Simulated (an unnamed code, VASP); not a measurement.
# ZnSe (Stilleite): VASP beside the unnamed code

Wanted: the spread between two codes on one cell, functional and k mesh. The cell is taken from a series of runs on this material, whose earlier steps may have relaxed, scaled, displaced or heated it; both programs get it as it stands.

Calculated with the unnamed code; plane waves, with VASP 6.6.1 beside it; PBE.

## Step 1: Set-up

It takes space group I-4m2 (No. 119, tetragonal). Conventional cell: a = 4.084 Å, b = 4.084 Å, c = 5.618 Å, α = 90.00°, β = 90.00°, γ = 90.00°. Nearest to Zn lie 4 Se at 2.48 Å. Se has 4 Zn at 2.48 Å nearest. Farther neighbours and most contacts between anions are not listed.

As a file:

```
Zn Se
1.0
     0.00000    2.88762    2.80899
     2.88762    0.00000    2.80899
     2.88762    2.88762    0.00000
Zn Se
1 1
Direct
  0.00000 0.00000 0.00000
  0.75000 0.75000 0.75000
```

## Step 2: VASP: zone-centre phonons, PBE

Second derivatives magnify differences that forces hide, and they need a tight electronic threshold.

Lines of VASP's logs that name or quote its potential files are left out.

INCAR

```
SYSTEM = ZnSe
PREC = Accurate
ENCUT = 500
EDIFF = 1E-08
NELM = 120
ISMEAR = 0
SIGMA = 0.01
LREAL = .FALSE.
ALGO = Normal
GGA = PE
NBANDS = 15
LORBIT = 11
LWAVE = .FALSE.
LCHARG = .FALSE.
ISIF = 2
IBRION = 8
LEPSILON = .TRUE.
LASPH = .TRUE.
GGA_COMPAT = .FALSE.
EFERMI = MIDGAP
KPAR = 2
```

POSCAR

```
ZnSe
1.0
    0.0000000000      2.8876243361      2.8089882038
    2.8876243361      0.0000000000      2.8089882038
    2.8876243361      2.8876243361      0.0000000000
Zn Se
1 1
Direct
    0.0000000000      0.0000000000      0.0000000000
    0.7500000000      0.7500000000      0.7500000000
```

KPOINTS

```
Automatic mesh
0
Gamma
12 12 12
0 0 0
```

PAW data sets: Zn and Se (PBE family, release 64).

The run is started by

```
mpirun -np 2 vasp_std
```

Numbers of over 12 decimals in the logs are rounded to 6 here.

What it wrote:

```text
[banner, memory and clock lines left out]
running    2 mpi-ranks, on    1 nodes
 distrk:  each k-point on    1 cores,    2 groups
 distr:  one band on    1 cores,    1 groups

 POSCAR found type information on POSCAR ZnSe
 POSCAR found :  2 types and       2 ions
 LDA part: xc-table for (Slater+PW92), standard interpolation
 POSCAR, INCAR and KPOINTS ok, starting setup
 FFT: planning ... GRIDC
 FFT: planning ... GRID_SOFT
 FFT: planning ... GRID
 WAVECAR not read
 entering main loop
       N       E                     dE             d eps       ncg     rms          rms(c)
DAV:   1     0.862692232288E+02    0.86269E+02   -0.86960E+03  4898   0.132E+03
DAV:   2    -0.758780175613E+00   -0.87028E+02   -0.82121E+02  5373   0.255E+02
DAV:   3    -0.627221972171E+01   -0.55134E+01   -0.54903E+01  5891   0.637E+01
DAV:   4    -0.631937809020E+01   -0.47158E-01   -0.47149E-01  5877   0.629E+00
DAV:   5    -0.631960796743E+01   -0.22988E-03   -0.22988E-03  6220   0.404E-01    0.451E+00
DAV:   6    -0.604775366136E+01    0.27185E+00   -0.57002E-01  7217   0.248E+01    0.346E+00
DAV:   7    -0.602976937630E+01    0.17984E-01   -0.15903E-01  5555   0.368E+00    0.147E+00
DAV:   8    -0.602967072390E+01    0.98652E-04   -0.44105E-03  6105   0.636E-01    0.441E-01
DAV:   9    -0.602993786225E+01   -0.26714E-03   -0.10821E-03  5758   0.256E-01    0.686E-02
DAV:  10    -0.603003587784E+01   -0.98016E-04   -0.14942E-04  6004   0.970E-02    0.179E-02
DAV:  11    -0.603004117733E+01   -0.52995E-05   -0.28810E-05  5716   0.392E-02    0.530E-03
DAV:  12    -0.603004235090E+01   -0.11736E-05   -0.29655E-06  6101   0.104E-02    0.335E-03
DAV:  13    -0.603004242627E+01   -0.75366E-07   -0.58433E-07  5625   0.621E-03    0.690E-04
DAV:  14    -0.603004246923E+01   -0.42961E-07   -0.50217E-08  6157   0.277E-03    0.506E-04
DAV:  15    -0.603004246924E+01   -0.15461E-10   -0.62331E-09  4398   0.140E-03
   1 F= -.60300425E+01 E0= -.60300425E+01  d E =0.000000E+00
 Linear response reoptimize wavefunctions to high precision
DAV:   1    -0.603004248066E+01   -0.11420E-07   -0.86077E-10  4468   0.435E-04
DAV:   2    -0.603004248069E+01   -0.24102E-10   -0.17358E-10  2942   0.118E-04
 Linear response G [H, r] |phi>, progress :
  Direction:   1
       N       E                     dE             d eps       ncg     rms
RMM:   1    -0.504170379465E+02   -0.50417E+02    0.18162E+02  8069   0.676E+01
RMM:   2    -0.530446257249E+02   -0.26276E+01   -0.91440E+00  8366   0.218E+01
RMM:   3    -0.531746845282E+02   -0.13006E+00   -0.31254E-01  8742   0.431E+00
RMM:   4    -0.531824114829E+02   -0.77270E-02   -0.20041E-02  9279   0.838E-01
RMM:   5    -0.531825424357E+02   -0.13095E-03   -0.12387E-03  9316   0.209E-01
RMM:   6    -0.531825890685E+02   -0.46633E-04   -0.19564E-06  9535   0.560E-02
RMM:   7    -0.531825825780E+02    0.64905E-05    0.70424E-05  9488   0.178E-02
RMM:   8    -0.531825972634E+02   -0.14685E-04    0.38355E-04  8149   0.643E-03
RMM:   9    -0.531825821926E+02    0.15071E-04    0.11252E-04  7290   0.290E-03
RMM:  10    -0.531825819248E+02    0.26773E-06    0.22270E-04  6734   0.176E-03
RMM:  11    -0.531825990224E+02   -0.17098E-04    0.61620E-05  5951   0.139E-03
RMM:  12    -0.531825852930E+02    0.13729E-04   -0.11003E-04  5406   0.126E-03
RMM:  13    -0.531825927924E+02   -0.74994E-05    0.18055E-04  4851   0.122E-03
RMM:  14    -0.531825870050E+02    0.57874E-05    0.21096E-05  4397   0.121E-03
RMM:  15    -0.531825895748E+02   -0.25699E-05    0.64228E-05  4004   0.122E-03
 Linear response G [H, r] |phi>, progress :
  Direction:   2
       N       E                     dE             d eps       ncg     rms
RMM:   1    -0.475404256355E+02   -0.47540E+02    0.19734E+02  8019   0.681E+01
RMM:   2    -0.507016729668E+02   -0.31612E+01   -0.78060E+00  8316   0.206E+01
RMM:   3    -0.508315560136E+02   -0.12988E+00   -0.22150E-01  8682   0.384E+00
RMM:   4    -0.508397350139E+02   -0.81790E-02   -0.14976E-02  9341   0.751E-01
RMM:   5    -0.508399983168E+02   -0.26330E-03   -0.52510E-04  9278   0.183E-01
RMM:   6    -0.508399720792E+02    0.26238E-04    0.92881E-04  9546   0.482E-02
RMM:   7    -0.508400487505E+02   -0.76671E-04    0.29735E-04  9380   0.151E-02
RMM:   8    -0.508400675606E+02   -0.18810E-04    0.31249E-05  8060   0.513E-03
RMM:   9    -0.508400552251E+02    0.12336E-04    0.13391E-04  7170   0.213E-03
RMM:  10    -0.508400323620E+02    0.22863E-04    0.45040E-04  6668   0.113E-03
RMM:  11    -0.508400740156E+02   -0.41654E-04   -0.96808E-05  5885   0.842E-04
RMM:  12    -0.508400509430E+02    0.23073E-04    0.23111E-04  5437   0.711E-04
RMM:  13    -0.508400626180E+02   -0.11675E-04    0.59985E-05  4895   0.691E-04
RMM:  14    -0.508400769279E+02   -0.14310E-04   -0.40895E-05  4490   0.674E-04
RMM:  15    -0.508400181591E+02    0.58769E-04    0.48150E-04  4042   0.668E-04
 Linear response G [H, r] |phi>, progress :
  Direction:   3
       N       E                     dE             d eps       ncg     rms
[...]
RMM:   8    -0.875249750983E+00   -0.74259E-09   -0.24668E-07  5536   0.275E-04
RMM:   9    -0.875249734051E+00    0.16932E-07   -0.40403E-08  5021   0.126E-04
RMM:  10    -0.875249734389E+00   -0.33799E-09   -0.42827E-08  4162   0.660E-05
 change of polarisation eV/A/(eV/A) component  3 :     0.631    -0.430     1.750
[...]
RMM:   1    -0.797685042960E+00   -0.79769E+00   -0.33235E+00 12208   0.351E+00
RMM:   2    -0.874759987440E+00   -0.77075E-01   -0.14427E-02 14676   0.685E-01    0.141E+00
RMM:   3    -0.847241706586E+00    0.27518E-01   -0.24115E-02 14203   0.831E-01    0.786E-01
RMM:   4    -0.881321471025E+00   -0.34080E-01   -0.30585E-02 14676   0.930E-01    0.165E-01
RMM:   5    -0.899508888034E+00   -0.18187E-01   -0.13683E-03 14319   0.226E-01    0.333E-02
RMM:   6    -0.900629600801E+00   -0.11207E-02   -0.63531E-05 14154   0.458E-02    0.193E-02
RMM:   7    -0.901779219375E+00   -0.11496E-02   -0.18029E-05 14295   0.251E-02    0.163E-03
RMM:   8    -0.901853342342E+00   -0.74123E-04   -0.86701E-07 15075   0.354E-03    0.101E-03
RMM:   9    -0.901845697723E+00    0.76446E-05   -0.28424E-07 15075   0.158E-03    0.193E-04
RMM:  10    -0.901854147150E+00   -0.84494E-05   -0.13175E-07 14270   0.369E-04    0.710E-05
RMM:  11    -0.901848678769E+00    0.54684E-05   -0.22694E-08 12608   0.147E-04    0.152E-05
RMM:  12    -0.901848044891E+00    0.63388E-06   -0.65372E-08  8862   0.519E-05    0.266E-06
 change of polarisation eV/A/(eV/A) component  3 :     0.546     0.050     1.656
 dielectric tensor                  component  3 :     2.110     0.194     7.397
 Linear response DOF=           4
 Linear response progress:
  Degree of freedom:   1/  4
       N       E                     dE             d eps       ncg     rms          rms(c)
RMM:   1    -0.211756923245E+00   -0.21176E+00   -0.16989E-02 20028   0.194E+00
RMM:   2    -0.210245791141E+00    0.15111E-02   -0.22260E-03 22749   0.339E-01    0.804E-02
RMM:   3    -0.209936656515E+00    0.30913E-03   -0.29483E-05 25792   0.431E-02    0.488E-02
RMM:   4    -0.209511124919E+00    0.42553E-03   -0.19238E-05 26288   0.307E-02    0.257E-03
RMM:   5    -0.209520164472E+00   -0.90396E-05   -0.50091E-07 27617   0.448E-03    0.762E-04
RMM:   6    -0.209516088502E+00    0.40760E-05   -0.76764E-08 27767   0.141E-03    0.411E-04
RMM:   7    -0.209515185130E+00    0.90337E-06   -0.16401E-08 26603   0.639E-04    0.430E-05
RMM:   8    -0.209515185857E+00   -0.72721E-09   -0.52236E-10 28587   0.110E-04    0.241E-05
 first order change of Fermi-energy  -0.13331E-04
 force on displaced ion       1 direction 1 :  -5.190  -0.000  -0.000
 Born effective charge ion    1 direction 1 :   2.131   0.000   0.000
 Linear response progress:
  Degree of freedom:   2/  4
       N       E                     dE             d eps       ncg     rms          rms(c)
RMM:   1    -0.211538958795E+00   -0.21154E+00   -0.15782E-02 11793   0.195E+00
RMM:   2    -0.210131001190E+00    0.14080E-02   -0.20969E-03 13315   0.329E-01    0.788E-02
RMM:   3    -0.209817120351E+00    0.31388E-03   -0.28046E-05 15009   0.417E-02    0.479E-02
RMM:   4    -0.209385299347E+00    0.43182E-03   -0.20261E-05 15176   0.313E-02    0.264E-03
RMM:   5    -0.209394319023E+00   -0.90197E-05   -0.56571E-07 16118   0.476E-03    0.741E-04
RMM:   6    -0.209388925230E+00    0.53938E-05   -0.59581E-08 16238   0.139E-03    0.443E-04
RMM:   7    -0.209388388363E+00    0.53687E-06   -0.16279E-08 15512   0.681E-04    0.427E-05
RMM:   8    -0.209388412157E+00   -0.23794E-07   -0.32123E-10 16704   0.112E-04    0.252E-05
RMM:   9    -0.209388506889E+00   -0.94733E-07    0.24709E-10 15963   0.645E-05    0.520E-06
RMM:  10    -0.209388514035E+00   -0.71463E-08    0.69011E-11 15705   0.135E-05    0.315E-06
 first order change of Fermi-energy  -0.75414E-04
 force on displaced ion       1 direction 3 :   0.000   0.000  -5.163
 Born effective charge ion    1 direction 3 :   0.000   0.000   2.041
 Linear response progress:
  Degree of freedom:   3/  4
       N       E                     dE             d eps       ncg     rms          rms(c)
RMM:   1    -0.825609541712E-01   -0.82561E-01    0.10706E-01 34730   0.166E+00
RMM:   2    -0.820660347011E-01    0.49492E-03   -0.29136E-03 22321   0.455E-01    0.111E-01
RMM:   3    -0.823110787426E-01   -0.24504E-03   -0.13456E-04 25123   0.909E-02    0.618E-02
RMM:   4    -0.827385564628E-01   -0.42748E-03   -0.42046E-05 25280   0.457E-02    0.769E-03
RMM:   5    -0.827579533058E-01   -0.19397E-04   -0.13974E-06 25377   0.873E-03    0.421E-03
RMM:   6    -0.827489292597E-01    0.90240E-05   -0.11947E-07 25252   0.244E-03    0.157E-03
RMM:   7    -0.827472648122E-01    0.16644E-05   -0.63999E-08 24805   0.105E-03    0.228E-04
RMM:   8    -0.827495646369E-01   -0.22998E-05   -0.41613E-09 26014   0.250E-04    0.550E-05
RMM:   9    -0.827494575295E-01    0.10711E-06   -0.80069E-10 24570   0.131E-04    0.916E-06
RMM:  10    -0.827494030614E-01    0.54468E-07   -0.40093E-10 26120   0.221E-05    0.657E-06
RMM:  11    -0.827494287703E-01   -0.25709E-07   -0.91462E-10 24421   0.119E-05    0.212E-06
RMM:  12    -0.827494348119E-01   -0.60416E-08   -0.10226E-09 18337   0.407E-06    0.217E-07
 first order change of Fermi-energy   0.11422E-03
 force on displaced ion       2 direction 1 :  -5.179  -0.000   0.000
 Born effective charge ion    2 direction 1 :  -2.135   0.000   0.000
 Linear response progress:
  Degree of freedom:   4/  4
       N       E                     dE             d eps       ncg     rms          rms(c)
RMM:   1    -0.824963615755E-01   -0.82496E-01    0.10399E-01 20033   0.165E+00
RMM:   2    -0.819543596593E-01    0.54200E-03   -0.29868E-03 13280   0.451E-01    0.108E-01
RMM:   3    -0.821822994523E-01   -0.22794E-03   -0.13217E-04 14630   0.892E-02    0.606E-02
RMM:   4    -0.825955593943E-01   -0.41326E-03   -0.37829E-05 14679   0.437E-02    0.748E-03
RMM:   5    -0.826177864541E-01   -0.22227E-04   -0.11893E-06 14813   0.791E-03    0.416E-03
RMM:   6    -0.826087017131E-01    0.90847E-05   -0.12403E-07 14663   0.232E-03    0.125E-03
RMM:   7    -0.826075000418E-01    0.12017E-05   -0.35002E-08 14547   0.881E-04    0.191E-04
RMM:   8    -0.826095789211E-01   -0.20789E-05   -0.14078E-09 14873   0.216E-04    0.533E-05
RMM:   9    -0.826094442410E-01    0.13468E-06    0.27353E-09 14421   0.121E-04    0.796E-06
RMM:  10    -0.826094008910E-01    0.43350E-07    0.33086E-09 15002   0.178E-05    0.626E-06
RMM:  11    -0.826094256023E-01   -0.24711E-07    0.24797E-09 13855   0.104E-05    0.185E-06
RMM:  12    -0.826094314144E-01   -0.58121E-08    0.31679E-09 10552   0.340E-06    0.209E-07
 first order change of Fermi-energy   0.76529E-03
 force on displaced ion       2 direction 3 :   0.000   0.000  -5.105
 Born effective charge ion    2 direction 3 :   0.000   0.000  -2.046
 Born effective charges drift removed
 Linear response finished
```

OUTCAR, selected parts (step 2):

```text
ion  position               nearest neighbor table
   1  0.000  0.000  0.000-   2 2.48   2 2.48   2 2.48   2 2.48
   2  0.750  0.750  0.750-   1 2.48   1 2.48   1 2.48   1 2.48

  LATTYP: Found a body centered tetragonal cell.
 ALAT       =     4.0837174992
 C/A-ratio  =     1.3757015290

 Subroutine GETGRP returns: Found  8 space group operations
 (whereof  8 operations were pure point group operations)

The static configuration has the point symmetry D_2d.

 Found    163 irreducible k-points:

   k-points           NKPTS =    163   k-points in BZ     NKDIM =    163   number of bands    NBANDS=     15

   dimension x,y,z NGX =    30 NGY =   30 NGZ =   30
   dimension x,y,z NGXF=    60 NGYF=   60 NGZF=   60

   ENCUT  =  500.0 eV  36.75 Ry    6.06 a.u.   7.34  7.34  7.45*2*pi/ulx,y,z

   NELECT =      18.0000    total number of electrons

 k-points in reciprocal lattice and weights: Automatic mesh
   0.00000000  0.00000000  0.00000000       0.001
   0.08333333 -0.00000000  0.00000000       0.005
   0.16666667  0.00000000  0.00000000       0.005
   0.25000000  0.00000000  0.00000000       0.005
   0.33333333  0.00000000  0.00000000       0.005
   0.41666667 -0.00000000  0.00000000       0.005
   0.50000000  0.00000000  0.00000000       0.002
   0.08333333  0.08333333  0.00000000       0.001
   0.16666667  0.08333333  0.00000000       0.005
[...]
-0.33333333  0.16666667  0.50000000       0.002
  -0.25000000  0.25000000  0.50000000       0.001

 average (electrostatic) potential at core
       1 -37.2716       2 -56.1561

  Total        0.0614434      0.0614434      0.3245053      0.0000000     -0.0000000      0.0000000
  in kB        2.1014749      2.1014749     11.0986745      0.0000000     -0.0000000      0.0000000
  external PRESSURE =       5.1005414 kB  Pullay stress =       0.0000000 kB

  energy-cutoff  :      500.00
  volume of cell :       46.84
      direct lattice vectors                 reciprocal lattice vectors
     0.000000000  2.887624336  2.808988204    -0.173152717  0.173152717  0.178000036
     2.887624336  0.000000000  2.808988204     0.173152717 -0.173152717  0.178000036
     2.887624336  2.887624336  0.000000000     0.173152717  0.173152717 -0.178000036

 POSITION                                       TOTAL-FORCE (eV/Angst)
 -----------------------------------------------------------------------------------
      0.00000      0.00000      0.00000         0.000000      0.000000      0.000000
      4.33144      4.33144      4.21348        -0.000000     -0.000000     -0.000000
 -----------------------------------------------------------------------------------
    total drift:                                0.000001      0.000001     -0.000001

 MACROSCOPIC STATIC DIELECTRIC TENSOR (including local field effects in DFT)
 ------------------------------------------------------
           7.460783     0.000000     0.000000
           0.000000     7.460783    -0.000000
           0.000000     0.000000     7.396854
 ------------------------------------------------------

 PIEZOELECTRIC TENSOR (including local field effects)  for field in x, y, z        (C/m^2)
          XX          YY          ZZ          XY          YZ          ZX
  --------------------------------------------------------------------------------
  x     0.00000     0.00000     0.00000     0.00000     0.70010     0.00000
  y     0.00000     0.00000     0.00000     0.00000     0.00000     0.70010
  z     0.00000     0.00000     0.00000     0.73742     0.00000     0.00000

 BORN EFFECTIVE CHARGES (including local field effects) (in |e|, cummulative output)
 ---------------------------------------------------------------------------------
 ion    1
    1     2.13386     0.00000     0.00000
    2     0.00000     2.13386     0.00000
    3     0.00000     0.00000     2.04374
 ion    2
    1    -2.13386     0.00000    -0.00000
    2     0.00000    -2.13386    -0.00000
    3     0.00000     0.00000    -2.04374

 Eigenvectors and eigenvalues of the dynamical matrix
 ----------------------------------------------------

   1 f  =    5.951901 THz    37.396898 2PiTHz  198.534054 cm-1    24.615074 meV
             X         Y         Z           dx          dy          dz
      0.000000  0.000000  0.000000     0.000000   -0.739950    0.000000
      4.331437  4.331437  4.213482     0.000000    0.672662    0.000000

   2 f  =    5.951901 THz    37.396898 2PiTHz  198.534054 cm-1    24.615074 meV
             X         Y         Z           dx          dy          dz
      0.000000  0.000000  0.000000    -0.739950   -0.000000    0.000000
      4.331437  4.331437  4.213482     0.672662   -0.000000    0.000000

   3 f  =    5.924659 THz    37.225732 2PiTHz  197.625361 cm-1    24.502411 meV
             X         Y         Z           dx          dy          dz
      0.000000  0.000000  0.000000     0.000000    0.000000    0.741488
      4.331437  4.331437  4.213482     0.000000    0.000000   -0.670966

   4 f/i=    0.003119 THz     0.019597 2PiTHz    0.104038 cm-1     0.012899 meV
             X         Y         Z           dx          dy          dz
      0.000000  0.000000  0.000000    -0.302794   -0.600658    0.000000
      4.331437  4.331437  4.213482    -0.333083   -0.660743    0.000000

   5 f/i=    0.003119 THz     0.019597 2PiTHz    0.104038 cm-1     0.012899 meV
             X         Y         Z           dx          dy          dz
      0.000000  0.000000  0.000000     0.600658   -0.302794    0.000000
      4.331437  4.331437  4.213482     0.660743   -0.333083    0.000000

   6 f/i=    0.016670 THz     0.104741 2PiTHz    0.556052 cm-1     0.068942 meV
             X         Y         Z           dx          dy          dz
      0.000000  0.000000  0.000000     0.000000    0.000000   -0.670966
      4.331437  4.331437  4.213482     0.000000    0.000000   -0.741488

 MACROSCOPIC STATIC DIELECTRIC TENSOR IONIC CONTRIBUTION
 ------------------------------------------------------
           3.392865     0.000000     0.000000
           0.000000     3.392865     0.000000
           0.000000     0.000000     3.142352
 ------------------------------------------------------

 ELASTIC MODULI CONTR FROM IONIC RELAXATION (kBar)
 Direction    XX          YY          ZZ          XY          YZ          ZX
 --------------------------------------------------------------------------------
 XX           0.0000      0.0000      0.0000      0.0000      0.0000      0.0000
 YY           0.0000      0.0000      0.0000      0.0000      0.0000      0.0000
 ZZ           0.0000      0.0000      0.0000      0.0000      0.0000      0.0000
 XY           0.0000      0.0000      0.0000   -143.0801      0.0000      0.0000
 YZ           0.0000      0.0000      0.0000      0.0000   -150.3172      0.0000
 ZX           0.0000      0.0000      0.0000      0.0000      0.0000   -137.7215
 --------------------------------------------------------------------------------

 PIEZOELECTRIC TENSOR IONIC CONTR  for field in x, y, z        (C/m^2)
          XX          YY          ZZ          XY          YZ          ZX
  --------------------------------------------------------------------------------
  x     0.00000     0.00000     0.00000    -0.00000    -0.67199     0.00000
  y     0.00000     0.00000     0.00000    -0.00000     0.00000    -0.64322
  z     0.00000     0.00000     0.00000    -0.63094     0.00000     0.00000
```

[end of part 1 of 2]

[Lines on the potential files, build, host, timing and source positions are cut from VASP's logs without a mark.]

[Logs are printed without paths, hosts, clocks, repeated set-up lines and the standing remarks that a program may print on its own settings, such as how far it seeks lower states.]

[Hosts, paths, dates, database ids (printed as entryN), source tags and the programs' standing remarks are cut or masked in the printed files.]

[VASP runs that did not converge can be left out without a line of their own.]
